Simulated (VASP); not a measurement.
# Ti3Sn in VASP: a series of runs

The runs below take Ti3Sn through single point, with r2SCAN+D3(BJ).

All numbers are computed with VASP 6.6.1; they aren't measurements. Logs are shortened: lines on timing, memory, paths and dates and some standing lists are left out, and cuts for length are marked.

### Step 1. The cell of the first run

The typed cell holds 8 atoms: a = 5.980 Å, b = 5.980 Å, c = 4.741 Å, α = 90.00°, β = 90.00°, γ = 122.72°.

### Step 2. Single point, r2SCAN+D3(BJ)

The input, POSCAR:

```
Ti3Sn
1.0
    2.8663800000     -5.2485500000      0.0000000000
    2.8663800000      5.2485500000      0.0000000000
    0.0000000000      0.0000000000      4.7414400000
Ti Sn
6 2
Direct
    0.1819743922      0.8201647162      0.7513607251
    0.8213932833      0.1808372917      0.2512629550
    0.1711258236      0.3141237952      0.7513269351
    0.3152390210      0.1699049771      0.2512613007
    0.8322298041      0.6868616818      0.2513190720
    0.6881525720      0.8310781670      0.7513904510
    0.6691565564      0.3329728002      0.7512766771
    0.3342085474      0.6680165707      0.2513518839
```

The input, INCAR.step1:

```
SYSTEM = Ti3Sn
PREC = Accurate
ENCUT = 520
ISMEAR = 1
SIGMA = 0.1
LREAL = .False.
LASPH = .True.
NELM = 100
NBANDS = 60
GGA = PE
ALGO = Normal
EDIFF = 1E-4
LWAVE = .True.
LCHARG = .False.
```

The input, INCAR.step2:

```
SYSTEM = Ti3Sn
PREC = Accurate
ENCUT = 520
EDIFF = 1E-7
ISMEAR = 1
SIGMA = 0.1
LREAL = .False.
LASPH = .True.
NELM = 100
ALGO = Normal
ISIF = 2
LWAVE = .False.
LCHARG = .False.
METAGGA = R2SCAN
LMIXTAU = .True.
IVDW = 12
VDW_S6 = 1.0
VDW_S8 = 0.78981345
VDW_A1 = 0.49484001
VDW_A2 = 5.73083694
NBANDS = 60
ISTART = 1
```

The input, KPOINTS:

```
Automatic mesh
0
Gamma
  3 3 4
  0 0 0.5
```

Potentials or basis: VASP PAW PBE potentials, release 64 (Ti_sv, Sn_d).

Launch:

```bash
$ cat potpaw_PBE.64/Ti_sv/POTCAR potpaw_PBE.64/Sn_d/POTCAR > POTCAR
$ cp INCAR.step1 INCAR
$ mpirun -np 1 vasp_std > vasp.out
$ cp INCAR.step2 INCAR
$ mpirun -np 1 vasp_std > vasp.out
```

OUTCAR:

```text
SYSTEM = Ti3Sn
   PREC = Accurate
   ENCUT = 520
   EDIFF = 1E-7
   ISMEAR = 1
   LREAL = .False.
   LASPH = .True.
   NELM = 100
   ISIF = 2
   METAGGA = R2SCAN
   IVDW = 12
   ISTART = 1
 IVDW          = 12

 ion  position               nearest neighbor table
   1  0.182  0.820  0.751-   8 2.86   8 2.86   7 2.87   7 2.87
   2  0.821  0.181  0.251-   7 2.86   7 2.86   8 2.87   8 2.87
   3  0.171  0.314  0.751-   6 2.77   4 2.81   4 2.81   7 2.92   8 2.97   8 2.97   7 3.06
   4  0.315  0.170  0.251-   5 2.77   3 2.81   3 2.81   8 2.92   7 2.97   7 2.97   8 3.06
   5  0.832  0.687  0.251-   4 2.77   6 2.81   6 2.81   8 2.92   7 2.97   7 2.97   8 3.06
   6  0.688  0.831  0.751-   3 2.77   5 2.81   5 2.81   7 2.92   8 2.97   8 2.97   7 3.06
   7  0.669  0.333  0.751-   2 2.86   2 2.86   1 2.87   1 2.87   6 2.92   3 2.92   5 2.97   4 2.97
                             4 2.97   5 2.97   3 3.06   6 3.06
   8  0.334  0.668  0.251-   1 2.86   1 2.86   2 2.87   2 2.87   5 2.92   4 2.92   3 2.97   6 2.97
                             3 2.97   6 2.97   4 3.06   5 3.06

  LATTYP: Found a base centered orthorhombic cell.
 ALAT       =     5.7327600000
 B/A-ratio  =     1.8310726421
 C/A-ratio  =     0.8270780566

  Lattice vectors:

 A1 = (   2.8663800000,  -5.2485500000,   0.0000000000)
 A2 = (   2.8663800000,   5.2485500000,   0.0000000000)
 A3 = (   0.0000000000,   0.0000000000,   4.7414400000)

Analysis of symmetry for initial positions (statically):
=====================================================================
 Subroutine PRICEL returns:
 Original cell was already a primitive cell.

 Routine SETGRP: Setting up the symmetry group for a
 base centered orthorhombic supercell.

 Subroutine GETGRP returns: Found  1 space group operations
 (whereof  1 operations were pure point group operations)
 out of a pool of  8 trial point group operations.

The static configuration has the point symmetry C_1 .

Analysis of symmetry for dynamics (positions and initial velocities):
=====================================================================
 Subroutine PRICEL returns:
 Original cell was already a primitive cell.

 Routine SETGRP: Setting up the symmetry group for a
 base centered orthorhombic supercell.

 Subroutine GETGRP returns: Found  1 space group operations
 (whereof  1 operations were pure point group operations)
 out of a pool of  8 trial point group operations.

The dynamic configuration has the point symmetry C_1 .

 Subroutine INISYM returns: Found  1 space group operations
 (whereof  1 operations are pure point group operations),
 and found     1 'primitive' translations

----------------------------------------------------------------------------------------

                                     Primitive cell

  volume of cell :     142.6637

  direct lattice vectors                    reciprocal lattice vectors
     2.866380000 -5.248550000  0.000000000     0.174436048 -0.095264406  0.000000000
     2.866380000  5.248550000  0.000000000     0.174436048  0.095264406  0.000000000
     0.000000000  0.000000000  4.741440000     0.000000000  0.000000000  0.210906391

  length of vectors
     5.980251785  5.980251785  4.741440000     0.198754225  0.198754225  0.210906391

  position of ions in fractional coordinates (direct lattice)
     0.181974392  0.820164716  0.751360725
     0.821393283  0.180837292  0.251262955
     0.171125824  0.314123795  0.751326935
     0.315239021  0.169904977  0.251261301
     0.832229804  0.686861682  0.251319072
     0.688152572  0.831078167  0.751390451
     0.669156556  0.332972800  0.751276677
     0.334208547  0.668016571  0.251351884

  ion indices of the primitive-cell ions
   primitive index   ion index
                 1           1
                 2           2
                 3           3
                 4           4
                 5           5
                 6           6
                 7           7
                 8           8

----------------------------------------------------------------------------------------

 KPOINTS: Automatic mesh

Automatic generation of k-mesh.
 Grid dimensions read from file:
 generate k-points for:    3    3    4

 Generating k-lattice:

  Cartesian coordinates                     Fractional coordinates (reciprocal lattice)
     0.058145349 -0.031754802  0.000000000     0.333333333  0.000000000  0.000000000
     0.058145349  0.031754802  0.000000000     0.000000000  0.333333333  0.000000000
     0.000000000  0.000000000  0.052726598     0.000000000  0.000000000  0.250000000

  Length of vectors
     0.066251408  0.066251408  0.052726598

  Shift w.r.t. Gamma in fractional coordinates (k-lattice)
     0.000000000  0.000000000  0.500000000

 Subroutine IBZKPT returns following result:
 ===========================================

 Found     18 irreducible k-points:

 Following reciprocal coordinates:
            Coordinates               Weight
  0.000000  0.000000  0.125000      2.000000
  0.333333 -0.000000  0.125000      2.000000
 -0.333333  0.000000  0.125000      2.000000
 -0.000000  0.333333 -0.125000      2.000000
  0.000000 -0.333333 -0.125000      2.000000
  0.333333  0.333333  0.125000      2.000000
[... 10 lines left out ...]
 -0.333333  0.333333  0.375000      2.000000
  0.333333 -0.333333  0.375000      2.000000
   k-points           NKPTS =     18   k-points in BZ     NKDIM =     18   number of bands    NBANDS=     60
   number of dos      NEDOS =    301   number of ions     NIONS =      8
   total plane-waves  NPLWV =  82944
   dimension x,y,z NGX =    48 NGY =   48 NGZ =   36
   dimension x,y,z NGXF=    96 NGYF=   96 NGZF=   72
   ions per type =               6   2
   NGX,Y,Z   is equivalent  to a cutoff of  13.34, 13.34, 12.62 a.u.
   NGXF,Y,Z  is equivalent  to a cutoff of  26.69, 26.69, 25.24 a.u.
 SYSTEM =  Ti3Sn
   PREC   = accura    normal or accurate (medium, high low for compatibility)
   ISTART =      1    job   : 0-new  1-cont  2-samecut
   ICHARG =      0    charge: 1-file 2-atom 10-const
   ISPIN  =      1    spin polarized calculation?
   LNONCOLLINEAR =      F non collinear calculations
   LSORBIT =      F    spin-orbit coupling
   LASPH  =      T    aspherical Exc in radial PAW
   ENCUT  =  520.0 eV  38.22 Ry    6.18 a.u.  11.12 11.12  8.82*2*pi/ulx,y,z
   NELM   =    100;   NELMIN=  2; NELMDL=  0     # of ELM steps
   EDIFF  = 0.1E-06   stopping-criterion for ELM
   LREAL  =      F    real-space projection
   EDIFFG = 0.1E-05   stopping-criterion for IOM
   NSW    =      0    number of steps for IOM
   IBRION =     -1    ionic relax: 0-MD 1-quasi-New 2-CG
   NFREE  =      0    steps in history (QN), initial steepest desc. (CG)
   ISIF   =      2    stress and relaxation
   ISYM   =      2    0-nonsym 1-usesym 2-fastsym
   POTIM  = 0.5000    time-step for ionic-motion
   TEBEG  =    0.0;   TEEND  =   0.0 temperature during run
   PSTRESS=    0.0 pullay stress
   NELECT =     100.0000    total number of electrons
   NUPDOWN=      -1.0000    fix difference up-down
   EMIN   =  10.00;   EMAX   =-10.00  energy-range for DOS
   EFERMI =   0.00;   METHOD = LEGACY
   ISMEAR =     1;   SIGMA  =   0.10  broadening in eV -4-tet -1-fermi 0-gaus
   EFERMI_NEDOS =   21; number of points for ismear=-14 and -15
   IALGO  =     38    algorithm
   IMIX   =      4    mixing-type and parameters
     AMIX     =   0.40;   BMIX     =  1.00
     AMIX_MAG =   1.60;   BMIX_MAG =  1.00
  volume/ion in A,a.u.               =      17.83       120.34
  Fermi-wavevector in a.u.,A,eV,Ry     =   1.454243  2.748121 28.773918  2.114823
  Thomas-Fermi vector in A             =   2.571416
   LORBIT       =      0    0 simple, 1 ext, 2 COOP (PROOUT), +10 PAW based schemes
   METAGGA = R2SCAN    functional components
   LHFCALC =     F    Hartree Fock is set to
   AEXX    =    0.0000 exact exchange contribution
   IVDW    =    12    specifies the selected vdW correction
   LEPSILON=     F    determine dielectric tensor
   LRPA    =     F    only Hartree local field effects (RPA)
 non-spin polarized calculation
 Methfessel and Paxton  Order N= 1 SIGMA  =   0.10
  energy-cutoff  :      520.00
  volume of cell :      142.66
 maximum number of plane-waves:      3860
 NGX is ok and might be reduce to    48
   NGX = 23   NGY = 23   NGZ = 17

 number of electron      99.9999978 magnetization

 Free energy of the ion-electron system (eV)
  ---------------------------------------------------
  ext. energy  EPLUGINS =         0.00000000
  ---------------------------------------------------
  free energy    TOTEN  =      -129.78597729 eV

  energy without entropy =     -129.78950229  energy(sigma->0) =     -129.78715229

 E-fermi :   9.4602     XC(G=0): -12.6323

 val. band max:        9.4454246449   @ k =   0.3333  -0.3333   0.3750
 cond. band min:       9.4876989444   @ k =   0.3333   0.3333   0.1250
 fundamental gap:      0.0422742995
 Fermi energy:         9.4601748985

 k-point     1 :       0.0000    0.0000    0.1250
  band No.  band energies     occupation
      1     -49.6940      2.00000
      2     -49.6705      2.00000
      3     -49.5857      2.00000
      4     -49.5534      2.00000
      5     -49.5495      2.00000
      6     -49.4971      2.00000
[... 52 lines left out ...]
     59      11.6430      0.00000
     60      11.6581      0.00000

 k-point     2 :       0.3333   -0.0000    0.1250
  band No.  band energies     occupation
      1     -49.6866      2.00000
      2     -49.6720      2.00000
      3     -49.5823      2.00000
      4     -49.5642      2.00000
      5     -49.5379      2.00000
      6     -49.5074      2.00000
[... 52 lines left out ...]
     59      11.3947     -0.00000
     60      11.5804      0.00000

 k-point     3 :      -0.3333    0.0000    0.1250
  band No.  band energies     occupation
      1     -49.6866      2.00000
      2     -49.6720      2.00000
      3     -49.5823      2.00000
      4     -49.5642      2.00000
      5     -49.5379      2.00000
      6     -49.5074      2.00000
[... 934 lines left out ...]
     59      11.3462     -0.00000
     60      11.4058     -0.00000

 k-point    18 :       0.3333   -0.3333    0.3750
  band No.  band energies     occupation
      1     -49.6758      2.00000
      2     -49.6711      2.00000
      3     -49.5875      2.00000
      4     -49.5656      2.00000
      5     -49.5369      2.00000
      6     -49.5136      2.00000
[... 52 lines left out ...]
     59      11.3460     -0.00000
     60      11.4056     -0.00000

------------------------ aborting loop because EDIFF is reached ----------------------------------------

 Edisp (eV)   -2.21804

 E8    (eV) :    -0.8485

  FORCE on cell =-STRESS in cart. coord.  units (eV):
  Direction    XX          YY          ZZ          XY          YZ          ZX
  --------------------------------------------------------------------------------------
  -------------------------------------------------------------------------------------
  Total      -2.49311    -1.22411    -2.42390     0.00314    -0.00273    -0.00191
  in kB     -27.99876   -13.74731   -27.22152     0.03529    -0.03070    -0.02144
  external pressure =      -22.99 kB  Pullay stress =        0.00 kB

 VOLUME and BASIS-vectors are now :
 -----------------------------------------------------------------------------
  energy-cutoff  :      520.00
  volume of cell :      142.66
      direct lattice vectors                 reciprocal lattice vectors
     2.866380000 -5.248550000  0.000000000     0.174436048 -0.095264406  0.000000000
     2.866380000  5.248550000  0.000000000     0.174436048  0.095264406  0.000000000
     0.000000000  0.000000000  4.741440000     0.000000000  0.000000000  0.210906391

 POSITION                                       TOTAL-FORCE (eV/Angst)
 -----------------------------------------------------------------------------------
      2.87251      3.34957      3.56253        -0.000002     -0.002557     -0.000624
      2.87277     -3.36199      1.19135        -0.000597      0.001872      0.001147
      1.39091      0.75053      3.56237         0.001287      0.003119     -0.000278
      1.39061     -0.76279      1.19134         0.001704     -0.003139      0.001070
      4.35429     -0.76297      1.19161        -0.000792     -0.003498      0.000290
      4.35469      0.75015      3.56267        -0.002136      0.004663     -0.001337
      2.87248     -1.76448      3.56213         0.000416      0.000953     -0.000100
      2.87276      1.75201      1.19177         0.000120     -0.001412     -0.000167
 -----------------------------------------------------------------------------------
    total drift:                                0.000637     -0.000635      0.001457

  FREE ENERGIE OF THE ION-ELECTRON SYSTEM (eV)
  ---------------------------------------------------
  free  energy   TOTEN  =      -132.0040127156 eV

  energy  without entropy=     -132.0075377138  energy(sigma->0) =     -132.00518772
```

Wall time 13 min (1 thread of Intel Xeon Platinum 8488C (Sapphire Rapids), shared host); peak memory 0.36 GiB.

What came out:

```yaml
Free_energy: -132.0040 eV
Pressure: -2.3 GPa
Largest_force: 0.005 eV/Å
Band_gap_on_the_k_mesh: zero (bands 50 and 51 overlap by 0.08 eV)
Dispersion_energy_per_atom: -0.277 eV
```

Forces on the atoms (eV/Å):
```
Ti   0.000 -0.003 -0.001
Ti  -0.001  0.002  0.001
Ti   0.001  0.003  0.000
Ti   0.002 -0.003  0.001
Ti  -0.001 -0.003  0.000
Ti  -0.002  0.005 -0.001
Sn   0.000  0.001  0.000
Sn   0.000 -0.001  0.000
```

Stress tensor (GPa, compression positive):
```
-2.80  0.00  0.00
 0.00 -1.37  0.00
 0.00  0.00 -2.72
```

Caveat: the k points lie up to 0.42 Å⁻¹ apart; three body term missing; the PAW data sets were made with another functional, which shifts forces and pressure a little; spin-orbit coupling is left out, which moves the levels of the heavy elements.

(Continued in part 2 of 2.)

The gap in the log of VASP goes by the Fermi energy; the results here count the filled bands.